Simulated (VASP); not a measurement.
## TiRh: single point with PBEsol

TiRh:

```
Ti Rh
1.0
     3.03699    0.00000    0.00000
     0.00000    3.03699    0.00000
     0.00000    0.00000    3.40493
Ti Rh
1 1
Direct
  0.50000 0.50000 0.50000
  0.00000 0.00000 0.00000
```

```
Program             : VASP 6.6.1
Task                : single point
Functional          : PBEsol
Potentials or basis : VASP PAW PBE potentials, release 64 (Ti_sv, Rh_pv)
Cutoff              : 520 eV
k mesh              : 8 × 8 × 7
Occupations         : fermi-dirac, width 0.15 eV
Spin                : no spin polarisation
```

| Quantity | Value |
| --- | --- |
| Pressure | -14.1 GPa |
| Band gap on the k mesh | zero (an odd number of electrons leaves a band half filled) |

Stress tensor (GPa, compression positive):
```
-14.63   0.00   0.00
  0.00 -14.63   0.00
  0.00   0.00 -13.00
```

Levels at points of the mesh, in eV from the Fermi level:
| k point | band 9 | band 10 | band 11 | band 12 | band 13 | band 14 | band 15 | band 16 | band 17 | band 18 |
| --- | --- | --- | --- | --- | --- | --- | --- | --- | --- | --- |
| (0.00, 0.00, 0.00) | -4.80 | -4.69 | -2.24 | -2.24 | -1.61 | 0.37 | 1.20 | 2.42 | 2.51 | 2.51 |
| (0.50, 0.00, 0.00) | -3.46 | -3.11 | -2.81 | -2.23 | -1.53 | -0.77 | -0.11 | 0.64 | 1.08 | 1.54 |
| (0.50, 0.50, 0.00) | -4.59 | -3.81 | -3.81 | -0.39 | 0.64 | 1.34 | 1.34 | 1.90 | 2.67 | 2.71 |

Run time: 28 s on 1 thread of Intel Xeon 6975P-C, on a shared host, peak memory 0.17 GiB.

Caveat: the PAW data sets were made with another functional, which shifts forces and pressure a little.
